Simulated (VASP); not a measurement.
# Interstitial C in a supercell of ZrN, part 2 of 6

Wanted: what interstitial C costs in ZrN and how the lattice relaxes round it. The start is a cell from a database of measured crystal structures.

VASP 6.6.1, plane waves and PAW; the level of theory is named at each step.

Still holding for the runs below: The k-mesh is coarse for a metal.

So far. Step 2 (The host at zero pressure): The run ended after 3 ionic steps, 0.000 eV below its first step, once forces and stress met EDIFFG = -0.02.

The database entry behind the starting cell differs from later determinations by our own check (an axis about 0.5 % long against later determinations), so it need not match the best structure at ambient conditions.

**3. The supercell without the defect**

Level of this step: PBE; plane waves and PAW (Zr_sv, N) (VASP).

System of this step: ZrN. The structure is cubic, space group Fm-3m (No. 225). The conventional cell has a = 4.597 Å, b = 4.597 Å, c = 4.597 Å, α = 90.00°, β = 90.00°, γ = 90.00°. Nearest to Zr lie 6 N at 2.30 Å. N has 6 Zr at 2.30 Å nearest. Farther neighbours and most contacts between anions are not listed.

The same cell, mesh and cutoff without the defect give the energy to subtract and, in a gapped host, the band edges to count from, so that most errors cancel.

File INCAR:

```
SYSTEM = ZrN
PREC = Normal
ENCUT = 400
EDIFF = 1E-05
NELM = 120
ISMEAR = 1
SIGMA = 0.2
LREAL = Auto
ALGO = Fast
GGA = PE
NBANDS = 126
LORBIT = 11
LWAVE = .FALSE.
LCHARG = .FALSE.
KPAR = 4
```

File POSCAR:

```
ZrN
1.0
    0.0000000000      4.5973872542      4.5973872542
    4.5973872542      0.0000000000      4.5973872542
    6.8960808813      6.8960808813      0.0000000000
Zr N
12 12
Direct
    0.2500000000      0.2500000000      0.1666666667
    0.2500000000      0.2500000000      0.5000000000
    0.2500000000      0.2500000000      0.8333333333
    0.2500000000      0.7500000000      0.1666666667
    0.2500000000      0.7500000000      0.5000000000
    0.2500000000      0.7500000000      0.8333333333
    0.7500000000      0.2500000000      0.1666666667
    0.7500000000      0.2500000000      0.5000000000
    0.7500000000      0.2500000000      0.8333333333
    0.7500000000      0.7500000000      0.1666666667
    0.7500000000      0.7500000000      0.5000000000
    0.7500000000      0.7500000000      0.8333333333
    0.0000000000      0.0000000000      0.0000000000
    0.0000000000      0.0000000000      0.3333333333
    0.0000000000      0.0000000000      0.6666666667
    0.0000000000      0.5000000000      0.0000000000
    0.0000000000      0.5000000000      0.3333333333
    0.0000000000      0.5000000000      0.6666666667
    0.5000000000      0.0000000000      0.0000000000
    0.5000000000      0.0000000000      0.3333333333
    0.5000000000      0.0000000000      0.6666666667
    0.5000000000      0.5000000000      0.0000000000
    0.5000000000      0.5000000000      0.3333333333
    0.5000000000      0.5000000000      0.6666666667
```

File KPOINTS:

```
Automatic mesh
0
Gamma
4 4 3
0 0 0
```

PAW data sets: Zr_sv and N (PBE family, release 64).

Started as:

```
> mpirun -np 4 vasp_std
```

The log of the run:

```text
[banner, memory and clock lines left out]
running    4 mpi-ranks, on    1 nodes
 distrk:  each k-point on    1 cores,    4 groups
 distr:  one band on    1 cores,    1 groups

 POSCAR found type information on POSCAR ZrN
 POSCAR found :  2 types and      24 ions
 LDA part: xc-table for (Slater+PW92), standard interpolation
|                                                                             |
|           W    W    AA    RRRRR   N    N  II  N    N   GGGG   !!!           |
|           W    W   A  A   R    R  NN   N  II  NN   N  G    G  !!!           |
|           W    W  A    A  R    R  N N  N  II  N N  N  G       !!!           |
|           W WW W  AAAAAA  RRRRR   N  N N  II  N  N N  G  GGG   !            |
|           WW  WW  A    A  R   R   N   NN  II  N   NN  G    G                |
|           W    W  A    A  R    R  N    N  II  N    N   GGGG   !!!           |
|                                                                             |
|     Your reciprocal lattice and k-lattice belong to different lattice       |
|     classes:                                                                |
|                                                                             |
|        The reciprocal lattice is body-centered orthorhombic,                |
|        whereas your k-lattice is base-centered monoclinic.                  |
|                                                                             |
|     Results are often still useful ...                                      |
|                                                                             |

 POSCAR, INCAR and KPOINTS ok, starting setup
 FFT: planning ... GRIDC
 FFT: planning ... GRID_SOFT
 FFT: planning ... GRID
 WAVECAR not read
 entering main loop
       N       E                     dE             d eps       ncg     rms          rms(c)
DAV:   1     0.182050456336E+04    0.18205E+04   -0.95099E+04  4284   0.137E+03
DAV:   2    -0.939181291921E+02   -0.19144E+04   -0.18447E+04  4938   0.442E+02
DAV:   3    -0.272484402558E+03   -0.17857E+03   -0.17677E+03  6160   0.115E+02
DAV:   4    -0.285167383951E+03   -0.12683E+02   -0.12658E+02  6472   0.260E+01
DAV:   5    -0.285816056876E+03   -0.64867E+00   -0.64842E+00  6048   0.506E+00    0.739E+01
RMM:   6    -0.242636112118E+03    0.43180E+02   -0.20318E+02  4945   0.280E+01    0.340E+01
RMM:   7    -0.244108999863E+03   -0.14729E+01   -0.28414E+01  6041   0.112E+01    0.157E+01
RMM:   8    -0.244213809873E+03   -0.10481E+00   -0.46900E+00  6342   0.443E+00    0.172E+00
RMM:   9    -0.244408264971E+03   -0.19446E+00   -0.28465E+00  7250   0.250E+00    0.190E+00
RMM:  10    -0.244403791726E+03    0.44732E-02   -0.71240E-01  6344   0.172E+00    0.745E-01
RMM:  11    -0.244441023762E+03   -0.37232E-01   -0.36281E-01  7174   0.106E+00    0.510E-01
RMM:  12    -0.244443562329E+03   -0.25386E-02   -0.13083E-01  7423   0.613E-01    0.221E-01
RMM:  13    -0.244450875401E+03   -0.73131E-02   -0.73898E-02  7976   0.352E-01    0.516E-01
RMM:  14    -0.244453036757E+03   -0.21614E-02   -0.21994E-02  8197   0.229E-01    0.445E-01
RMM:  15    -0.244453678960E+03   -0.64220E-03   -0.96425E-03  8165   0.142E-01    0.384E-01
RMM:  16    -0.244453535576E+03    0.14338E-03   -0.31703E-03  7951   0.111E-01    0.274E-01
WARNING in EDDRMM: call to ZHEGV failed, returncode =   6  3     31
RMM:  17    -0.244453628850E+03   -0.93275E-04   -0.18924E-03  7644   0.643E-02    0.234E-01
WARNING in EDDRMM: call to ZHEGV failed, returncode =   8  4     71
RMM:  18    -0.244453587091E+03    0.41760E-04   -0.62891E-04  7489   0.614E-02    0.125E-01
RMM:  19    -0.244453590530E+03   -0.34396E-05   -0.42918E-04  7450   0.540E-02    0.215E-02
RMM:  20    -0.244453612143E+03   -0.21612E-04   -0.19983E-04  5891   0.238E-02    0.639E-03
WARNING in EDDRMM: call to ZHEGV failed, returncode =   6  3     26
WARNING in EDDRMM: call to ZHEGV failed, returncode =   6  3     33
WARNING in EDDRMM: call to ZHEGV failed, returncode =   6  3     68
RMM:  21    -0.244453620562E+03   -0.84195E-05   -0.92790E-05  4735   0.161E-02
   1 F= -.24445362E+03 E0= -.24444560E+03  d E =-.240471E-01
```

It took 4.6 min on 4 MPI ranks of Intel Xeon Platinum 8488C (Sapphire Rapids), shared host; peak memory 1.6 GiB; 18 min of CPU time.

OUTCAR, selected parts (step 3):

```text
  LATTYP: Found a face centered orthorhombic cell.
 ALAT       =     6.5016874064
 B/A-ratio  =     1.7320508076
 C/A-ratio  =     2.4494897428

 Subroutine GETGRP returns: Found  4 space group operations
 (whereof  4 operations were pure point group operations)

The static configuration has the point symmetry C_2h.

 Found     17 irreducible k-points:

   k-points           NKPTS =     17   k-points in BZ     NKDIM =     17   number of bands    NBANDS=    126

   dimension x,y,z NGX =    32 NGY =   32 NGZ =   48
   dimension x,y,z NGXF=    64 NGYF=   64 NGZF=   96

   ENCUT  =  400.0 eV  29.40 Ry    5.42 a.u.  10.60 10.60 15.90*2*pi/ulx,y,z

   NELECT =     204.0000    total number of electrons

 E-fermi :  11.8877

 k-point     1 :       0.0000    0.0000    0.0000
  band No.  band energies     occupation
    ...
    100      10.1874      2.00000
    101      10.1874      2.00000
    102      11.4688      2.01165
    103      11.4689      2.01167
    104      11.4767      2.01334
    105      12.6684     -0.00000
    106      12.6684     -0.00000
    107      13.2305     -0.00000
    108      13.2306     -0.00000
    109      13.4271     -0.00000
    ...

 k-point     2 :       0.2500    0.0000    0.0000
  band No.  band energies     occupation
    ...
    101      11.5166      2.02478
    102      11.7685      1.83635
    103      11.8278      1.48223
    104      11.9013      0.88467
    105      11.9061      0.84489
    106      12.8700     -0.00000
    107      13.2975     -0.00000
    108      13.3416     -0.00000
    109      13.3701     -0.00000
    110      13.6926     -0.00000
    ...

  Total       -5.4385124     -5.4385124     -5.6704748     -0.7915828      0.4548680      0.4548680
  in kB      -29.8907073    -29.8907073    -31.1655998     -4.3506328      2.5000082      2.5000083
  external PRESSURE =     -30.3156715 kB  Pullay stress =       0.0000000 kB

  energy-cutoff  :      400.00
  volume of cell :      291.51
      direct lattice vectors                 reciprocal lattice vectors
     0.000000000  4.597387254  4.597387254    -0.108757425  0.108757425  0.108757425
     4.597387254  0.000000000  4.597387254     0.108757425 -0.108757425  0.108757425
     6.896080881  6.896080881  0.000000000     0.072504950  0.072504950 -0.072504950

 POSITION                                       TOTAL-FORCE (eV/Angst)
 -----------------------------------------------------------------------------------
      2.29869      2.29869      2.29869         0.000000      0.000000      0.000000
      4.59739      4.59739      2.29869        -0.000000      0.000000      0.000000
      6.89608      6.89608      2.29869        -0.000000      0.000000     -0.000000
      4.59739      2.29869      4.59739        -0.000000     -0.000000     -0.000000
      6.89608      4.59739      4.59739        -0.000000      0.000000      0.000000
      9.19477      6.89608      4.59739        -0.000000     -0.000000     -0.000000
      2.29869      4.59739      4.59739        -0.000000      0.000000     -0.000000
      4.59739      6.89608      4.59739        -0.000000      0.000000     -0.000000
      6.89608      9.19477      4.59739        -0.000000      0.000000     -0.000000
      4.59739      4.59739      6.89608         0.000000     -0.000000     -0.000000
      6.89608      6.89608      6.89608         0.000000     -0.000000     -0.000000
      9.19477      9.19477      6.89608        -0.000000     -0.000000      0.000000
      0.00000      0.00000      0.00000         0.000000      0.000000      0.000000
      2.29869      2.29869      0.00000        -0.000000     -0.000000      0.000000
      4.59739      4.59739      0.00000         0.000000      0.000000      0.000000
      2.29869      0.00000      2.29869         0.000000     -0.000000      0.000000
      4.59739      2.29869      2.29869        -0.000000     -0.000000      0.000000
      6.89608      4.59739      2.29869         0.000000      0.000000      0.000000
      0.00000      2.29869      2.29869        -0.000000      0.000000      0.000000
      2.29869      4.59739      2.29869        -0.000000     -0.000000      0.000000
      4.59739      6.89608      2.29869         0.000000      0.000000      0.000000
      2.29869      2.29869      4.59739        -0.000000     -0.000000      0.000000
      4.59739      4.59739      4.59739        -0.000000      0.000000      0.000000
      6.89608      6.89608      4.59739         0.000000     -0.000000      0.000000
 -----------------------------------------------------------------------------------
    total drift:                                0.000000      0.000000     -0.000000

  FREE ENERGIE OF THE ION-ELECTRON SYSTEM (eV)
  ---------------------------------------------------
  free  energy   TOTEN  =      -244.4536205620 eV

  energy  without entropy=     -244.4295734479  energy(sigma->0) =     -244.44560486

 total charge
# of ion       s       p       d       tot
------------------------------------------
    1        2.159   6.028   1.661   9.848
    2        2.159   6.028   1.661   9.848
    3        2.159   6.028   1.661   9.848
    4        2.159   6.028   1.661   9.848
    5        2.159   6.028   1.661   9.848
    6        2.159   6.028   1.661   9.848
    7        2.159   6.028   1.661   9.848
    8        2.159   6.028   1.661   9.848
    9        2.159   6.028   1.661   9.848
   10        2.159   6.028   1.661   9.848
   11        2.159   6.028   1.661   9.848
   12        2.159   6.028   1.661   9.848
   13        1.255   2.423   0.000   3.678
   14        1.255   2.423   0.000   3.678
   15        1.255   2.423   0.000   3.678
   16        1.255   2.423   0.000   3.678
   17        1.255   2.423   0.000   3.678
   18        1.255   2.423   0.000   3.678
   19        1.255   2.423   0.000   3.678
   20        1.255   2.423   0.000   3.678
   21        1.255   2.423   0.000   3.678
   22        1.255   2.423   0.000   3.678
   23        1.255   2.423   0.000   3.678
   24        1.255   2.423   0.000   3.678
--------------------------------------------------
tot         40.969 101.415  19.931 162.314

[... 7 further parts left out ...]
```

Numbers from this step:

```
electronic cycles       : 21
electrons               : 204
free energy (TOTEN)     : -244.4536 eV
energy at zero smearing : -244.4456 eV
Fermi energy            : 11.89 eV
```

At this cutoff and mesh the cell shows a pressure of -3.0 GPa, where the relaxation had removed it. It comes from the smaller basis, the coarser mesh or a moment that this cell holds.

The host is treated as a metal, as its relaxation found a gap under 0.3 eV or none, and only the neutral defect is run.

(Continued in part 3 of 6.)

[Lines on the potential files, build, host, timing and source positions are cut from VASP's logs without a mark.]

[Logs are printed without paths, hosts, clocks, repeated set-up lines and the standing remarks that a program may print on its own settings, such as how far it seeks lower states.]

[Hosts, paths, dates, database ids (printed as entryN), source tags and the programs' standing remarks are cut or masked in the printed files.]

[In band tables of VASP the shares of atoms and orbitals are scaled to a sum of 1 inside the atoms' spheres.]

[Runs that stopped without an error message from VASP are left out.]
